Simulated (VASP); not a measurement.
# Mn2Ge (F-43m) in VASP: further runs, part 2 of 2

VASP 6.6.1. The steps go on from the part before.

### 3 Single point, PBE, collinear spin, ferromagnetic start

Contents of run.py:

```python
from ase.calculators.vasp import Vasp
from ase.dft.bandgap import bandgap
from ase.io import read

atoms = read('Mn2Ge.cif')
atoms.set_initial_magnetic_moments([0.0, 4.0, 4.0])
calc = Vasp(
    directory='calc',
    xc='pbe',
    pp='PBE',
    setups='recommended',
    pp_version='54',
    prec='Accurate',
    encut=520,
    ediff=1e-07,
    ismear=0,
    sigma=0.05,
    lreal=False,
    lasph=True,
    nelm=120,
    algo='Normal',
    isif=2,
    lwave=False,
    lcharg=True,
    ispin=2,
    lorbit=11,
    lmaxmix=4,
    lelf=True,
    lvhar=True,
    kpts=[8, 8, 8],
    gamma=True,
    nbands=31,
)
atoms.calc = calc

print('energy (eV):', atoms.get_potential_energy())
print('free energy (eV):', atoms.get_potential_energy(force_consistent=True))
print('forces (eV/A):')
print(atoms.get_forces())
print('stress (eV/A^3, Voigt):', atoms.get_stress())
print('Fermi level (eV):', calc.get_fermi_level())
print('moment (muB):', atoms.get_magnetic_moment())
print('site moments (muB):', atoms.get_magnetic_moments())
gap, top, bottom = bandgap(calc)
print('band gap (eV):', gap, 'from (spin, k, band)', top, 'to', bottom)
```

Contents of Mn2Ge.cif:

```cif
data_Mn2Ge
_cell_length_a 3.86215926
_cell_length_b 3.86215926
_cell_length_c 3.86215926
_cell_angle_alpha 60.00000000
_cell_angle_beta 60.00000000
_cell_angle_gamma 60.00000000
_space_group_name_H-M_alt 'P1'
_space_group_name_Hall 'P 1'
_space_group_IT_number 1
loop_
_space_group_symop_operation_xyz
'x,y,z'
loop_
_atom_site_label
_atom_site_type_symbol
_atom_site_symmetry_multiplicity
_atom_site_Wyckoff_symbol
_atom_site_fract_x
_atom_site_fract_y
_atom_site_fract_z
_atom_site_occupancy
Ge1 Ge 1 a 0.7500000000 0.7500000000 0.7500000000 1
Mn1 Mn 1 a 0.2500000000 0.2500000000 0.2500000000 1
Mn2 Mn 1 a 0.0000000000 0.0000000000 0.0000000000 1
```

Potentials or basis: VASP PAW PBE potentials, release 54 (Ge_d, Mn_pv).

Launch:

```bash
> python run.py
```

The program printed:

```text
energy (eV): -22.10350518
free energy (eV): -22.10502093
forces (eV/A):
[[ 0.  0.  0.]
 [ 0. -0.  0.]
 [-0. -0. -0.]]
stress (eV/A^3, Voigt): [ 0.00161793  0.00161793  0.00161793 -0.         -0.         -0.        ]
Fermi level (eV): 8.22021914
moment (muB): 0.000404
site moments (muB): [-0.  0.  0.]
band gap (eV): 0.0 from (spin, k, band) (None, None, None) to (None, None, None)
```

OUTCAR:

```text
ENCUT = 520.000000
   EDIFF = 1.00e-07
   GGA = PE
   PREC = Accurate
   ISIF = 2
   ISMEAR = 0
   ISPIN = 2
   LORBIT = 11
   NELM = 120
   LASPH = .TRUE.
   LREAL = .FALSE.

 ion  position               nearest neighbor table
   1  0.750  0.750  0.750-   3 2.37   3 2.37   3 2.37   3 2.37   2 2.73   2 2.73   2 2.73   2 2.73
                             2 2.73   2 2.73
   2  0.250  0.250  0.250-   3 2.37   3 2.37   3 2.37   3 2.37   1 2.73   1 2.73   1 2.73   1 2.73
                             1 2.73   1 2.73
   3  0.000  0.000  0.000-   1 2.37   1 2.37   1 2.37   2 2.37   2 2.37   2 2.37   2 2.37   1 2.37

  LATTYP: Found a face centered cubic cell.
 ALAT       =     5.4619180055

  Lattice vectors:

 A1 = (   3.8621592600,   0.0000000000,   0.0000000000)
 A2 = (   1.9310796300,   3.3447280326,   0.0000000000)
 A3 = (   1.9310796300,   1.1149093442,   3.1534398308)

Analysis of symmetry for initial positions (statically):
=====================================================================
 Subroutine PRICEL returns:
 Original cell was already a primitive cell.

 Routine SETGRP: Setting up the symmetry group for a
 face centered cubic supercell.

 Subroutine GETGRP returns: Found 24 space group operations
 (whereof 24 operations were pure point group operations)
 out of a pool of 48 trial point group operations.

The static configuration has the point symmetry T_d .

Analysis of symmetry for dynamics (positions and initial velocities):
=====================================================================
 Subroutine PRICEL returns:
 Original cell was already a primitive cell.

 Routine SETGRP: Setting up the symmetry group for a
 face centered cubic supercell.

 Subroutine GETGRP returns: Found 24 space group operations
 (whereof 24 operations were pure point group operations)
 out of a pool of 48 trial point group operations.

The dynamic configuration has the point symmetry T_d .

Analysis of structural, dynamic, and magnetic symmetry:
=====================================================================
 Subroutine PRICEL returns:
 Original cell was already a primitive cell.

 Routine SETGRP: Setting up the symmetry group for a
 face centered cubic supercell.

 Subroutine GETGRP returns: Found 24 space group operations
 (whereof 24 operations were pure point group operations)
 out of a pool of 48 trial point group operations.

The overall configuration has the point symmetry T_d .

 Subroutine INISYM returns: Found 24 space group operations
 (whereof 24 operations are pure point group operations),
[... 125 lines left out ...]
   AEXX    =    0.0000 exact exchange contribution
   IVDW    =     0    specifies the selected vdW correction
   LEPSILON=     F    determine dielectric tensor
   LRPA    =     F    only Hartree local field effects (RPA)
 spin polarized calculation
 Gauss-broadening in eV      SIGMA  =   0.05
  energy-cutoff  :      520.00
  volume of cell :       40.74
 maximum number of plane-waves:      1121
 NGX is ok and might be reduce to    30
   NGX = 15   NGY = 15   NGZ = 15

 number of electron      40.0000009 magnetization      -0.0200051

 number of electron      40.0000009 magnetization       0.0004040

 Free energy of the ion-electron system (eV)
  ---------------------------------------------------
  ext. energy  EPLUGINS =         0.00000000
  ---------------------------------------------------
  free energy    TOTEN  =       -22.10502093 eV

  energy without entropy =      -22.10198944  energy(sigma->0) =      -22.10350518

 E-fermi :   8.2202     XC(G=0): -12.5824

 val. band max:        8.1984976334   @ k =  -0.3750   0.5000   0.1250
 cond. band min:       8.2543156298   @ k =   0.5000   0.3750   0.0000
 fundamental gap:      0.0558179964
 Fermi energy:         8.2202191401

 spin component 1

 k-point     1 :       0.0000    0.0000    0.0000
  band No.  band energies     occupation
      1     -39.8054      1.00000
      2     -39.8054      1.00000
      3     -39.8054      1.00000
      4     -39.3622      1.00000
      5     -39.3622      1.00000
      6     -39.3622      1.00000
[... 805 lines left out ...]
     30      20.9650      0.00000
     31      22.1183      0.00000

 [... further k-points ...]

 spin component 2

 k-point     1 :       0.0000    0.0000    0.0000
  band No.  band energies     occupation
      1     -39.8051      1.00000
      2     -39.8051      1.00000
      3     -39.8051      1.00000
      4     -39.3620      1.00000
      5     -39.3620      1.00000
      6     -39.3620      1.00000
[... 805 lines left out ...]
     30      20.9651      0.00000
     31      22.1183      0.00000

 [... further k-points ...]

------------------------ aborting loop because EDIFF is reached ----------------------------------------

  FORCE on cell =-STRESS in cart. coord.  units (eV):
  Direction    XX          YY          ZZ          XY          YZ          ZX
  --------------------------------------------------------------------------------------
  -------------------------------------------------------------------------------------
  Total       -0.0659074     -0.0659074     -0.0659074     -0.0000000      0.0000000      0.0000000
  in kB       -2.5922061     -2.5922061     -2.5922061     -0.0000000      0.0000000      0.0000000
  external PRESSURE =      -2.5922061 kB  Pullay stress =       0.0000000 kB

 VOLUME and BASIS-vectors are now :
 -----------------------------------------------------------------------------
  energy-cutoff  :      520.00
  volume of cell :       40.74
      direct lattice vectors                 reciprocal lattice vectors
     3.862159260  0.000000000  0.000000000     0.258922518 -0.149488985 -0.105704675
     1.931079630  3.344728033  0.000000000     0.000000000  0.298977971 -0.105704675
     1.931079630  1.114909344  3.153439831     0.000000000  0.000000000  0.317114026

 POSITION                                       TOTAL-FORCE (eV/Angst)
 -----------------------------------------------------------------------------------
      5.79324      3.34473      2.36508         0.000000      0.000000      0.000000
      1.93108      1.11491      0.78836         0.000000     -0.000000      0.000000
      0.00000      0.00000      0.00000        -0.000000     -0.000000     -0.000000
 -----------------------------------------------------------------------------------
    total drift:                                0.000004      0.000002      0.000001

  FREE ENERGIE OF THE ION-ELECTRON SYSTEM (eV)
  ---------------------------------------------------
  free  energy   TOTEN  =       -22.1050209276 eV

  energy  without entropy=      -22.1019894383  energy(sigma->0) =      -22.10350518

 total charge

# of ion       s       p       d       tot
------------------------------------------
    1        1.109   1.327  10.108  12.544
    2        0.378   6.271   5.147  11.796
    3        0.405   6.404   5.308  12.117
--------------------------------------------------
tot          1.891  14.002  20.563  36.456

 magnetization (x)

# of ion       s       p       d       tot
------------------------------------------
    1        0.000  -0.000   0.000  -0.000
    2        0.000   0.000   0.000   0.000
    3       -0.000   0.000   0.000   0.000
--------------------------------------------------
tot          0.000  -0.000   0.000   0.000
```

INCAR:

```text
ENCUT = 520.000000
SIGMA = 0.050000
EDIFF = 1.00e-07
ALGO = Normal
GGA = PE
PREC = Accurate
ISIF = 2
ISMEAR = 0
ISPIN = 2
LMAXMIX = 4
LORBIT = 11
NBANDS = 31
NELM = 120
LASPH = .TRUE.
LCHARG = .TRUE.
LELF = .TRUE.
LVHAR = .TRUE.
LWAVE = .FALSE.
LREAL = .FALSE.
MAGMOM = 1*0.0000 2*4.0000
```

It took 75 s on 1 thread of Intel Xeon Platinum 8488C (Sapphire Rapids), shared host; peak memory 0.21 GiB.

Results:

* Free energy: -22.1050 eV
* Pressure: -0.3 GPa
* Band gap on the k mesh: none (metal or under the smearing width)
* Net moment: 0.00 μB per cell
* Valence electrons inside the program's atomic spheres: Ge 12.54; Mn 11.80, 12.12

Caveat: the starting moments collapsed, and a magnetic state may lie lower.

### 4 Single point, rev-vdW-DF2, collinear spin, ferrimagnetic start (cell strained at random at fixed volume)

run.py: that of step 3 with these lines changed.

```diff
@@ -4,14 +4,13 @@
 
-atoms = read('Mn2Ge.cif')
-atoms.set_initial_magnetic_moments([0.0, 4.0, 4.0])
+atoms = read('POSCAR')
+atoms.set_initial_magnetic_moments([0.0, 4.0, -2.0])
 calc = Vasp(
     directory='calc',
-    xc='pbe',
+    xc='rev-vdw-df2',
     pp='PBE',
-    setups='recommended',
-    pp_version='54',
+    setups='materialsproject',
     prec='Accurate',
-    encut=520,
+    encut=400,
     ediff=1e-07,
-    ismear=0,
+    ismear=-5,
     sigma=0.05,
@@ -19,7 +18,7 @@
     lasph=True,
-    nelm=120,
-    algo='Normal',
+    nelm=150,
+    algo='Fast',
     isif=2,
     lwave=False,
-    lcharg=True,
+    lcharg=False,
     ispin=2,
@@ -27,7 +26,4 @@
     lmaxmix=4,
-    lelf=True,
-    lvhar=True,
     kpts=[8, 8, 8],
     gamma=True,
-    nbands=31,
 )
```

Contents of POSCAR:

```
Mn2Ge
1.0
   -0.0004380000      2.7332450000      2.6722110000
    2.6926210000     -0.0169840000      2.6887570000
    2.7341550000      2.7913260000     -0.0585180000
Ge Mn
1 2
Direct
    0.7500000000      0.7500000000      0.7500000000
    0.2500000000      0.2500000000      0.2500000000
    0.0000000000      0.0000000000      0.0000000000
```

Potentials or basis: VASP PAW PBE potentials, release 64 (Ge_d, Mn_pv).

Launch:

```bash
> python run.py
```

Run time: 8.5 min. Hardware: 1 thread of Intel Xeon Platinum 8488C (Sapphire Rapids), shared host; peak memory 0.56 GiB.

The run converged, but some of its settings lie outside the range that counts as converged (typed here: ENCUT = 400), so its numbers aren't taken as properties of the crystal.

Results:

```yaml
Free_energy: -13.7482 eV
Pressure: 1.5 GPa
Largest_force: 0.448 eV/Å
Band_gap_on_the_k_mesh: none (metal or under the smearing width)
Net_moment: 0.00 μB per cell
Site_moments: Ge -0.04; Mn +1.52, -1.47 μB
Valence_electrons_inside_the_program's_atomic_spheres: Ge 12.57; Mn 11.82, 12.12
```

Caveat: the PAW data sets were made with another functional, which shifts forces and pressure a little; tetrahedron occupations give inexact forces and stress in metals.

### 5 Atomic charges, MS2, collinear spin, antiferromagnetic start

Contents of INCAR:

```
PREC = Accurate
ENCUT = 520
EDIFF = 1E-8
ISMEAR = -5
SIGMA = 0.02
LREAL = False
LASPH = True
NELM = 120
ALGO = Normal
ISIF = 2
LWAVE = False
LCHARG = False
ISPIN = 2
MAGMOM = 0 4 -4
LORBIT = 11
LMAXMIX = 4
METAGGA = MS2
LMIXTAU = True
```

Contents of KPOINTS:

```
regular mesh
0
Gamma
  8 8 8
```

Contents of POSCAR:

```
Mn2Ge
3.8622
    0.000000000000      0.707099321630      0.707099321630
    0.707099321630      0.000000000000      0.707099321630
    0.707099321630      0.707099321630      0.000000000000
Ge Mn
1 2
Direct
    0.7500000000      0.7500000000      0.7500000000
    0.2500000000      0.2500000000      0.2500000000
    0.0000000000      0.0000000000      0.0000000000
```

Launch:

```bash
> cat potpaw_PBE.64/Ge_d/POTCAR potpaw_PBE.64/Mn_pv/POTCAR > POTCAR
> mpirun -np 1 vasp_std > vasp.out
```

Wall time 4.9 min (1 thread of Intel Xeon Platinum 8488C (Sapphire Rapids), shared host); peak memory 0.22 GiB.

Results (log left out):

- Free energy: -31.1458 eV
- Pressure: 5.7 GPa
- Band gap on the k mesh: none (metal or under the smearing width)
- Net moment: 0.00 μB per cell
- Site moments: Ge -0.07; Mn +2.30, -2.19 μB
- Valence electrons inside the program's atomic spheres: Ge 12.63; Mn 11.89, 12.20

Levels at points of the mesh, in eV from the Fermi level:
Spin up:
```csv
k point,band 18,band 19,band 20,band 21,band 22,band 23
"(0.00, 0.00, 0.00)",-1.63,-1.63,-1.63,2.06,2.06,5.07
"(0.50, 0.00, 0.00)",-2.04,0.11,0.11,0.92,1.34,1.34
"(0.50, 0.50, 0.00)",-1.81,-1.24,-1.24,-0.41,1.02,1.02
```
Spin down:
```
           k point  band 17  band 18  band 19  band 20  band 21  band 22  band 23  band 24
(0.00, 0.00, 0.00)    -2.79    -0.37    -0.37    -0.37     1.90     1.90     4.74     4.74
(0.50, 0.00, 0.00)    -2.29    -1.98    -0.27    -0.26     1.47     1.54     1.54     4.99
(0.50, 0.50, 0.00)    -2.38    -2.01    -1.05    -1.05     0.81     1.15     1.49     1.49
```

Caveat: the PAW data sets were made with another functional, which shifts forces and pressure a little; tetrahedron occupations give inexact forces and stress in metals.
